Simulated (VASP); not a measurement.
# TiRh3 in VASP: a series of runs

Runs on TiRh3. Level: PBEsol. Tasks: single point.

Program: VASP 6.6.1. These are calculated values, not measurements. Logs are shortened: lines on timing, memory, paths and dates and some standing lists are left out, and cuts for length are marked.

### 1 The cell of the first run

Symmetry: Pm-3m, No. 221, cubic system. The conventional cell has a = 3.822 Å, b = 3.822 Å, c = 3.822 Å, α = 90.00°, β = 90.00°, γ = 90.00°. Within 3.6 Å of Ti (site symmetry m-3m) lie 12 Rh at 2.70 Å. Within 3.6 Å of Rh (site symmetry 4/mmm) lie 4 Ti at 2.70 Å and 8 Rh at 2.70 Å.

### 2 Single point, PBEsol

The input, INCAR:

```
SYSTEM = TiRh3
  PREC = Accurate
  ENCUT = 500
  EDIFF = 1E-6
  ISMEAR = -1
  SIGMA = 0.1
  LREAL = .False.
  LASPH = .True.
  NELM = 120
  ALGO = Normal
  ISIF = 2
  LWAVE = .False.
  LCHARG = .False.
  GGA = PS
  NBANDS = 36
  GGA_COMPAT = .False.
```

The input, KPOINTS:

```
regular mesh
0
Gamma
  3 3 3
  0 0 0
```

The input, POSCAR:

```
TiRh3
1.0
    3.8220000000      0.0000000000      0.0000000000
    0.0000000000      3.8220000000      0.0000000000
    0.0000000000      0.0000000000      3.8220000000
Ti Rh
1 3
Direct
    0.0000000000      0.0000000000      0.0000000000
    0.0000000000      0.5000000000      0.5000000000
    0.5000000000      0.0000000000      0.5000000000
    0.5000000000      0.5000000000      0.0000000000
```

Potentials or basis: VASP PAW PBE potentials, release 64 (Ti_sv, Rh_pv).

Launch:

```
$ cat potpaw_PBE.64/Ti_sv/POTCAR potpaw_PBE.64/Rh_pv/POTCAR > POTCAR
$ mpirun -np 1 vasp_std > vasp.out
```

OUTCAR:

```text
SYSTEM = TiRh3
   PREC = Accurate
   ENCUT = 500
   EDIFF = 1E-6
   ISMEAR = -1
   LREAL = .False.
   LASPH = .True.
   NELM = 120
   ISIF = 2
   GGA = PS

 ion  position               nearest neighbor table
   1  0.000  0.000  0.000-   2 2.70   3 2.70   4 2.70   2 2.70   3 2.70   2 2.70   4 2.70   2 2.70
                             3 2.70   4 2.70   3 2.70   4 2.70
   2  0.000  0.500  0.500-   1 2.70   3 2.70   4 2.70   1 2.70   4 2.70   1 2.70   3 2.70   1 2.70
                             3 2.70   4 2.70   4 2.70   3 2.70
   3  0.500  0.000  0.500-   1 2.70   2 2.70   4 2.70   1 2.70   4 2.70   2 2.70   4 2.70   4 2.70
                             1 2.70   2 2.70   1 2.70   2 2.70
   4  0.500  0.500  0.000-   1 2.70   2 2.70   3 2.70   2 2.70   3 2.70   1 2.70   3 2.70   3 2.70
                             1 2.70   2 2.70   2 2.70   1 2.70

  LATTYP: Found a simple cubic cell.
 ALAT       =     3.8220000000

  Lattice vectors:

 A1 = (   3.8220000000,   0.0000000000,   0.0000000000)
 A2 = (   0.0000000000,   3.8220000000,   0.0000000000)
 A3 = (   0.0000000000,   0.0000000000,   3.8220000000)

Analysis of symmetry for initial positions (statically):
=====================================================================
 Subroutine PRICEL returns:
 Original cell was already a primitive cell.

 Routine SETGRP: Setting up the symmetry group for a
 simple cubic supercell.

 Subroutine GETGRP returns: Found 48 space group operations
 (whereof 48 operations were pure point group operations)
 out of a pool of 48 trial point group operations.

The static configuration has the point symmetry O_h .

Analysis of symmetry for dynamics (positions and initial velocities):
=====================================================================
 Subroutine PRICEL returns:
 Original cell was already a primitive cell.

 Routine SETGRP: Setting up the symmetry group for a
 simple cubic supercell.

 Subroutine GETGRP returns: Found 48 space group operations
 (whereof 48 operations were pure point group operations)
 out of a pool of 48 trial point group operations.

The dynamic configuration has the point symmetry O_h .

 Subroutine INISYM returns: Found 48 space group operations
 (whereof 48 operations are pure point group operations),
 and found     1 'primitive' translations

----------------------------------------------------------------------------------------
[... 74 lines left out ...]
   ENCUT  =  500.0 eV  36.75 Ry    6.06 a.u.   6.97  6.97  6.97*2*pi/ulx,y,z
   NELM   =    120;   NELMIN=  2; NELMDL= -5     # of ELM steps
   EDIFF  = 0.1E-05   stopping-criterion for ELM
   LREAL  =      F    real-space projection
   EDIFFG = 0.1E-04   stopping-criterion for IOM
   NSW    =      0    number of steps for IOM
   IBRION =     -1    ionic relax: 0-MD 1-quasi-New 2-CG
   NFREE  =      0    steps in history (QN), initial steepest desc. (CG)
   ISIF   =      2    stress and relaxation
   ISYM   =      2    0-nonsym 1-usesym 2-fastsym
   POTIM  = 0.5000    time-step for ionic-motion
   TEBEG  =    0.0;   TEEND  =   0.0 temperature during run
   PSTRESS=    0.0 pullay stress
   NELECT =      57.0000    total number of electrons
   NUPDOWN=      -1.0000    fix difference up-down
   EMIN   =  10.00;   EMAX   =-10.00  energy-range for DOS
   EFERMI =   0.00;   METHOD = LEGACY
   ISMEAR =    -1;   SIGMA  =   0.10  broadening in eV -4-tet -1-fermi 0-gaus
   EFERMI_NEDOS =   21; number of points for ismear=-14 and -15
   IALGO  =     38    algorithm
   IMIX   =      4    mixing-type and parameters
     AMIX     =   0.40;   BMIX     =  1.00
     AMIX_MAG =   1.60;   BMIX_MAG =  1.00
  volume/ion in A,a.u.               =      13.96        94.19
  Fermi-wavevector in a.u.,A,eV,Ry     =   1.648450  3.115119 36.972298  2.717387
  Thomas-Fermi vector in A             =   2.737737
   LORBIT       =      0    0 simple, 1 ext, 2 COOP (PROOUT), +10 PAW based schemes
   GGA     = PS    functional components
   LHFCALC =     F    Hartree Fock is set to
   AEXX    =    0.0000 exact exchange contribution
   IVDW    =     0    specifies the selected vdW correction
   LEPSILON=     F    determine dielectric tensor
   LRPA    =     F    only Hartree local field effects (RPA)
 non-spin polarized calculation
  energy-cutoff  :      500.00
  volume of cell :       55.83
 maximum number of plane-waves:      1426
 NGX is ok and might be reduce to    28
   NGX = 13   NGY = 13   NGZ = 13

 number of electron      57.0000049 magnetization

 Free energy of the ion-electron system (eV)
  ---------------------------------------------------
  ext. energy  EPLUGINS =         0.00000000
  ---------------------------------------------------
  free energy    TOTEN  =       -35.31105629 eV

  energy without entropy =      -35.09418156  energy(sigma->0) =      -35.20261893

 E-fermi :  11.1051     XC(G=0): -13.7731

 val. band max:       11.0934058565   @ k =   0.3333   0.3333   0.0000
 cond. band min:      11.1229372760   @ k =   0.3333   0.0000   0.0000
 fundamental gap:      0.0295314195
 Fermi energy:        11.1050906001

 k-point     1 :       0.0000    0.0000    0.0000
  band No.  band energies     occupation
      1     -45.6837      2.00000
      2     -35.4128      2.00000
      3     -35.4128      2.00000
      4     -35.4128      2.00000
      5     -35.0985      2.00000
      6     -35.0985      2.00000
[... 145 lines left out ...]
     35      15.3367      0.00000
     36      15.3367      0.00000

------------------------ aborting loop because EDIFF is reached ----------------------------------------

  FORCE on cell =-STRESS in cart. coord.  units (eV):
  Direction    XX          YY          ZZ          XY          YZ          ZX
  --------------------------------------------------------------------------------------
  -------------------------------------------------------------------------------------
  Total       -1.1159659     -1.1159659     -1.1159659      0.0000000      0.0000000     -0.0000000
  in kB      -32.0250242    -32.0250242    -32.0250242      0.0000000      0.0000000     -0.0000000
  external PRESSURE =     -32.0250242 kB  Pullay stress =       0.0000000 kB

 VOLUME and BASIS-vectors are now :
 -----------------------------------------------------------------------------
  energy-cutoff  :      500.00
  volume of cell :       55.83
      direct lattice vectors                 reciprocal lattice vectors
     3.822000000  0.000000000  0.000000000     0.261643119  0.000000000  0.000000000
     0.000000000  3.822000000  0.000000000     0.000000000  0.261643119  0.000000000
     0.000000000  0.000000000  3.822000000     0.000000000  0.000000000  0.261643119

 POSITION                                       TOTAL-FORCE (eV/Angst)
 -----------------------------------------------------------------------------------
      0.00000      0.00000      0.00000         0.000000      0.000000      0.000000
      0.00000      1.91100      1.91100         0.000000      0.000000      0.000000
      1.91100      0.00000      1.91100         0.000000      0.000000      0.000000
      1.91100      1.91100      0.00000         0.000000      0.000000      0.000000
 -----------------------------------------------------------------------------------
    total drift:                                0.000000      0.000000      0.000000

  FREE ENERGIE OF THE ION-ELECTRON SYSTEM (eV)
  ---------------------------------------------------
  free  energy   TOTEN  =       -35.3110562885 eV

  energy  without entropy=      -35.0941815622  energy(sigma->0) =      -35.20261893
```

Wall time 20 s (1 thread of Intel Xeon 8259CL, shared host); peak memory 0.12 GiB.

What came out:

| Quantity | Value |
| --- | --- |
| Free energy | -35.3111 eV |
| Pressure | -3.2 GPa |
| Band gap on the k mesh | zero (an odd number of electrons rules out a gap without spin polarisation) |

Caveat: the k points lie up to 0.55 Å⁻¹ apart, too coarse for converged energies and pressures of a metal; the PAW data sets were made with another functional, which shifts forces and pressure a little.

### 3 Single point, PBEsol

The input, INCAR:

```
ALGO = Normal ; EDIFF = 1E-6
ENCUT = 500 ; GGA = PS
GGA_COMPAT = False ; ISIF = 2
ISMEAR = -1 ; LASPH = True
LCHARG = True ; LELF = True
LREAL = False ; LVHAR = True
LWAVE = False ; NBANDS = 36
NELM = 120 ; PREC = Accurate
SIGMA = 0.1
```

The input, KPOINTS:

```
k-points
0
Gamma
  3 3 3
```

The input, POSCAR:

```
TiRh3
1.0
    3.8220000000      0.0000000000      0.0000000000
    0.0000000000      3.8220000000      0.0000000000
    0.0000000000      0.0000000000      3.8220000000
Ti Rh
1 3
Direct
    0.0043038053      0.0014524066     -0.0004228374
    0.0001308916      0.4997128302      0.5009131362
    0.4987540925      0.0002356288      0.4991190766
    0.4991130797      0.4993759469      0.0001644721
```

Potentials or basis: VASP PAW PBE potentials, release 64 (Ti_sv, Rh_pv).

Launch:

```
$ cat potpaw_PBE.64/Ti_sv/POTCAR potpaw_PBE.64/Rh_pv/POTCAR > POTCAR
$ mpirun -np 1 vasp_std > vasp.out
```

OUTCAR:

```text
EDIFF = 1E-6
   ENCUT = 500
   GGA = PS
   ISIF = 2
   ISMEAR = -1
   LASPH = True
   LREAL = False
   NELM = 120
   PREC = Accurate

 ion  position               nearest neighbor table
   1  0.004  0.001  1.000-   4 2.68   3 2.69   3 2.69   4 2.69   2 2.69   2 2.70   2 2.70   2 2.71
                             4 2.71   3 2.72   3 2.72   4 2.72
   2  0.000  0.500  0.501-   1 2.69   3 2.70   4 2.70   3 2.70   1 2.70   4 2.70   4 2.70   1 2.70
                             3 2.70   4 2.71   3 2.71   1 2.71
   3  0.499  0.000  0.499-   1 2.69   1 2.69   4 2.70   2 2.70   2 2.70   4 2.70   4 2.70   2 2.70
                             2 2.71   4 2.71   1 2.72   1 2.72
   4  0.499  0.499  0.000-   1 2.68   1 2.69   3 2.70   2 2.70   2 2.70   3 2.70   3 2.70   2 2.70
                             2 2.71   3 2.71   1 2.71   1 2.72

  LATTYP: Found a simple cubic cell.
 ALAT       =     3.8220000000

  Lattice vectors:

 A1 = (   3.8220000000,   0.0000000000,   0.0000000000)
 A2 = (   0.0000000000,   3.8220000000,   0.0000000000)
 A3 = (   0.0000000000,   0.0000000000,   3.8220000000)

Analysis of symmetry for initial positions (statically):
=====================================================================
 Subroutine PRICEL returns:
 Original cell was already a primitive cell.

 Routine SETGRP: Setting up the symmetry group for a
 simple cubic supercell.

 Subroutine GETGRP returns: Found  1 space group operations
 (whereof  1 operations were pure point group operations)
 out of a pool of 48 trial point group operations.

The static configuration has the point symmetry C_1 .

Analysis of symmetry for dynamics (positions and initial velocities):
=====================================================================
 Subroutine PRICEL returns:
 Original cell was already a primitive cell.

 Routine SETGRP: Setting up the symmetry group for a
 simple cubic supercell.

 Subroutine GETGRP returns: Found  1 space group operations
[... 113 lines left out ...]
   IALGO  =     38    algorithm
   IMIX   =      4    mixing-type and parameters
     AMIX     =   0.40;   BMIX     =  1.00
     AMIX_MAG =   1.60;   BMIX_MAG =  1.00
  volume/ion in A,a.u.               =      13.96        94.19
  Fermi-wavevector in a.u.,A,eV,Ry     =   1.648450  3.115119 36.972298  2.717387
  Thomas-Fermi vector in A             =   2.737737
   LORBIT       =      0    0 simple, 1 ext, 2 COOP (PROOUT), +10 PAW based schemes
   GGA     = PS    functional components
   LHFCALC =     F    Hartree Fock is set to
   AEXX    =    0.0000 exact exchange contribution
   IVDW    =     0    specifies the selected vdW correction
   LEPSILON=     F    determine dielectric tensor
   LRPA    =     F    only Hartree local field effects (RPA)
 non-spin polarized calculation
  energy-cutoff  :      500.00
  volume of cell :       55.83
 maximum number of plane-waves:      1426
   NGX = 13   NGY = 13   NGZ = 13

 number of electron      57.0000045 magnetization

 Free energy of the ion-electron system (eV)
  ---------------------------------------------------
  ext. energy  EPLUGINS =         0.00000000
  ---------------------------------------------------
  free energy    TOTEN  =       -35.30960433 eV

  energy without entropy =      -35.09265590  energy(sigma->0) =      -35.20113011

 E-fermi :  11.1053     XC(G=0): -13.7730

 val. band max:       11.0936557885   @ k =   0.0000  -0.3333   0.3333
 cond. band min:      11.1225998935   @ k =   0.3333   0.0000   0.0000
 fundamental gap:      0.0289441050
 Fermi energy:        11.1052796945

 k-point     1 :       0.0000    0.0000    0.0000
  band No.  band energies     occupation
      1     -45.6830      2.00000
      2     -35.4127      2.00000
      3     -35.4126      2.00000
      4     -35.4124      2.00000
      5     -35.0985      2.00000
      6     -35.0983      2.00000
[... 535 lines left out ...]
     35      15.3361      0.00000
     36      15.3381      0.00000

------------------------ aborting loop because EDIFF is reached ----------------------------------------

  FORCE on cell =-STRESS in cart. coord.  units (eV):
  Direction    XX          YY          ZZ          XY          YZ          ZX
  --------------------------------------------------------------------------------------
  -------------------------------------------------------------------------------------
  Total       -1.1117002     -1.1146765     -1.1155397      0.0025683     -0.0014608      0.0017719
  in kB      -31.9026103    -31.9880227    -32.0127935      0.0737018     -0.0419213      0.0508498
  external PRESSURE =     -31.9678088 kB  Pullay stress =       0.0000000 kB

 VOLUME and BASIS-vectors are now :
 -----------------------------------------------------------------------------
  energy-cutoff  :      500.00
  volume of cell :       55.83
      direct lattice vectors                 reciprocal lattice vectors
     3.822000000  0.000000000  0.000000000     0.261643119  0.000000000  0.000000000
     0.000000000  3.822000000  0.000000000     0.000000000  0.261643119  0.000000000
     0.000000000  0.000000000  3.822000000     0.000000000  0.000000000  0.261643119

 POSITION                                       TOTAL-FORCE (eV/Angst)
 -----------------------------------------------------------------------------------
      0.01645      0.00555      3.82038        -0.097436     -0.034588      0.007995
      0.00050      1.90990      1.91449        -0.058355      0.027156     -0.037969
      1.90624      0.00090      1.90763         0.085430     -0.033952      0.037452
      1.90761      1.90861      0.00063         0.070362      0.041385     -0.007478
 -----------------------------------------------------------------------------------
    total drift:                               -0.000078     -0.000038      0.000003

  FREE ENERGIE OF THE ION-ELECTRON SYSTEM (eV)
  ---------------------------------------------------
  free  energy   TOTEN  =       -35.3096043257 eV

  energy  without entropy=      -35.0926558996  energy(sigma->0) =      -35.20113011
```

stdout:

```text
POSCAR found type information on POSCAR TiRh
 POSCAR found :  2 types and       4 ions
 scaLAPACK will be used
 -----------------------------------------------------------------------------
|                                                                             |
|                                                                             |
|     You enforced a specific xc type in the INCAR file but a different       |
|     I HOPE YOU KNOW WHAT YOU ARE DOING!                                     |
|                                                                             |
 -----------------------------------------------------------------------------

 LDA part: xc-table for (Slater+PW92), standard interpolation
 POSCAR, INCAR and KPOINTS ok, starting setup
 FFT: planning ... GRIDC
 FFT: planning ... GRID_SOFT
 FFT: planning ... GRID
 WAVECAR not read
 entering main loop
```

It took 57 s on 1 thread of Intel Xeon 8259CL, shared host; peak memory 0.13 GiB.

Results:

```yaml
Free_energy: -35.3096 eV
Pressure: -3.2 GPa
Largest_force: 0.104 eV/Å
Band_gap_on_the_k_mesh: zero (an odd number of electrons rules out a gap without spin polarisation)
```

Forces in eV/Å, atoms in the order of the input:
```
Ti  -0.097 -0.035  0.008
Rh  -0.058  0.027 -0.038
Rh   0.085 -0.034  0.037
Rh   0.070  0.041 -0.007
```

Levels at points of the mesh, in eV from the Fermi level:
| k point | band 26 | band 27 | band 28 | band 29 | band 30 | band 31 | band 32 | band 33 |
| --- | --- | --- | --- | --- | --- | --- | --- | --- |
| (0.00, 0.00, 0.00) | 0.83 | 1.28 | 1.28 | 1.28 | 2.61 | 2.62 | 3.28 | 3.28 |

Caveat: the k points lie up to 0.55 Å⁻¹ apart, too coarse for converged energies and pressures of a metal; the PAW data sets were made with another functional, which shifts forces and pressure a little.

### 4 Single point, PBEsol

The input, INCAR:

```
SYSTEM = TiRh3
ALGO     = Normal         ! electronic algorithm
EDIFF    = 1E-6           ! SCF threshold, eV
ENCUT    = 500            ! plane-wave cutoff, eV
GGA      = PS             ! functional
GGA_COMPAT= .False.      
ISIF     = 2              ! what is computed and relaxed
ISMEAR   = -1             ! smearing method
LASPH    = .True.         ! aspherical terms in the spheres
LCHARG   = .True.         ! write CHGCAR
LELF     = .True.         ! ELF
LREAL    = .False.        ! projectors in reciprocal space
LVHAR    = .True.       
LWAVE    = .False.        ! write WAVECAR
NBANDS   = 36             ! bands
NELM     = 120            ! most SCF steps
PREC     = Accurate       ! precision mode
SIGMA    = 0.1            ! smearing width, eV
```

The input, KPOINTS:

```
k-points
0
Gamma
  3 3 3
  0 0 0
```

The input, POSCAR:

```
TiRh3
1.0
    3.8220000000      0.0000000000      0.0000000000
    0.0000000000      3.8220000000      0.0000000000
    0.0000000000      0.0000000000      3.8220000000
Ti Rh
1 3
Direct
    0.0085873906      0.0028976436     -0.0008440122
    0.0002560876      0.4994282927      0.5018225630
    0.4975164732      0.0004679352      0.4982418269
    0.4982329718      0.4987559188      0.0003282066
```

Launch:

```
$ cat potpaw_PBE.64/Ti_sv/POTCAR potpaw_PBE.64/Rh_pv/POTCAR > POTCAR
$ mpirun -np 1 vasp_std > vasp.out
```

Run time: 53 s. Hardware: 1 thread of Intel Xeon 8259CL, shared host; peak memory 0.13 GiB.

It converged, with:

* Free energy: -35.3053 eV
* Pressure: -3.1 GPa
* Largest force: 0.207 eV/Å
* Band gap on the k mesh: zero (an odd number of electrons rules out a gap without spin polarisation)

Forces on the atoms (eV/Å):
```
Ti  -0.194 -0.069  0.016
Rh  -0.116  0.054 -0.076
Rh   0.170 -0.068  0.075
Rh   0.140  0.083 -0.015
```

Levels at points of the mesh, in eV from the Fermi level:
```csv
k point,band 26,band 27,band 28,band 29,band 30,band 31,band 32,band 33
"(0.00, 0.00, 0.00)",0.83,1.27,1.28,1.28,2.60,2.62,3.27,3.27
```

Caveat: the k points lie up to 0.55 Å⁻¹ apart, too coarse for converged energies and pressures of a metal; the PAW data sets were made with another functional, which shifts forces and pressure a little.

(Continued in part 2 of 2.)

The gap in the log of VASP goes by the Fermi energy; the results here count the filled bands.